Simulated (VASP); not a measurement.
A run of VASP 6.6.1:

File INCAR:

```
SYSTEM = TiRe
ALGO = Normal
EDIFF = 1E-6
EDIFFG = -0.01
ENCUT = 550
GGA = PE
IBRION = 2
ISIF = 2
ISMEAR = -1
IVDW = 11
LASPH = .True.
LCHARG = .False.
LDAU = .True.
LDAUJ = 1 1
LDAUL = 2 2
LDAUPRINT = 1
LDAUTYPE = 2
LDAUU = 4.5 6.2
LMAXMIX = 4
LREAL = .False.
LWAVE = .False.
NELM = 100
NSW = 40
PREC = Accurate
SIGMA = 0.1
```

The input KPOINTS:

```
k-points
0
Gamma
  9 9 9
  0 0 0
```

POSCAR

```
TiRe
1.0
    3.1196190000      0.0590950000     -0.0110900000
    0.0590950000      3.1183210000     -0.0103170000
   -0.0110900000     -0.0103170000      3.1172520000
Re Ti
1 1
Direct
    0.0000000000      0.0000000000      0.0000000000
    0.5000000000      0.5000000000      0.5000000000
```

Potentials or basis: VASP PAW PBE potentials, release 64 (Re_sv_GW, Ti_sv_GW).

Run with:

```console
$ cat potpaw_PBE.64/Re_sv_GW/POTCAR potpaw_PBE.64/Ti_sv_GW/POTCAR > POTCAR
$ mpirun -np 1 vasp_std > vasp.out
```

Hardware: 1 thread of Intel(R) Xeon(R) 6975P-C (Granite Rapids) (shared host).

Problem. Estimate the wall time of this run.

Solution. It took 59 s on 1 thread of Intel(R) Xeon(R) 6975P-C (Granite Rapids), on a shared host, peak memory 0.42 GiB. Counts: scf iterations 13, k points 365, ion steps 1.
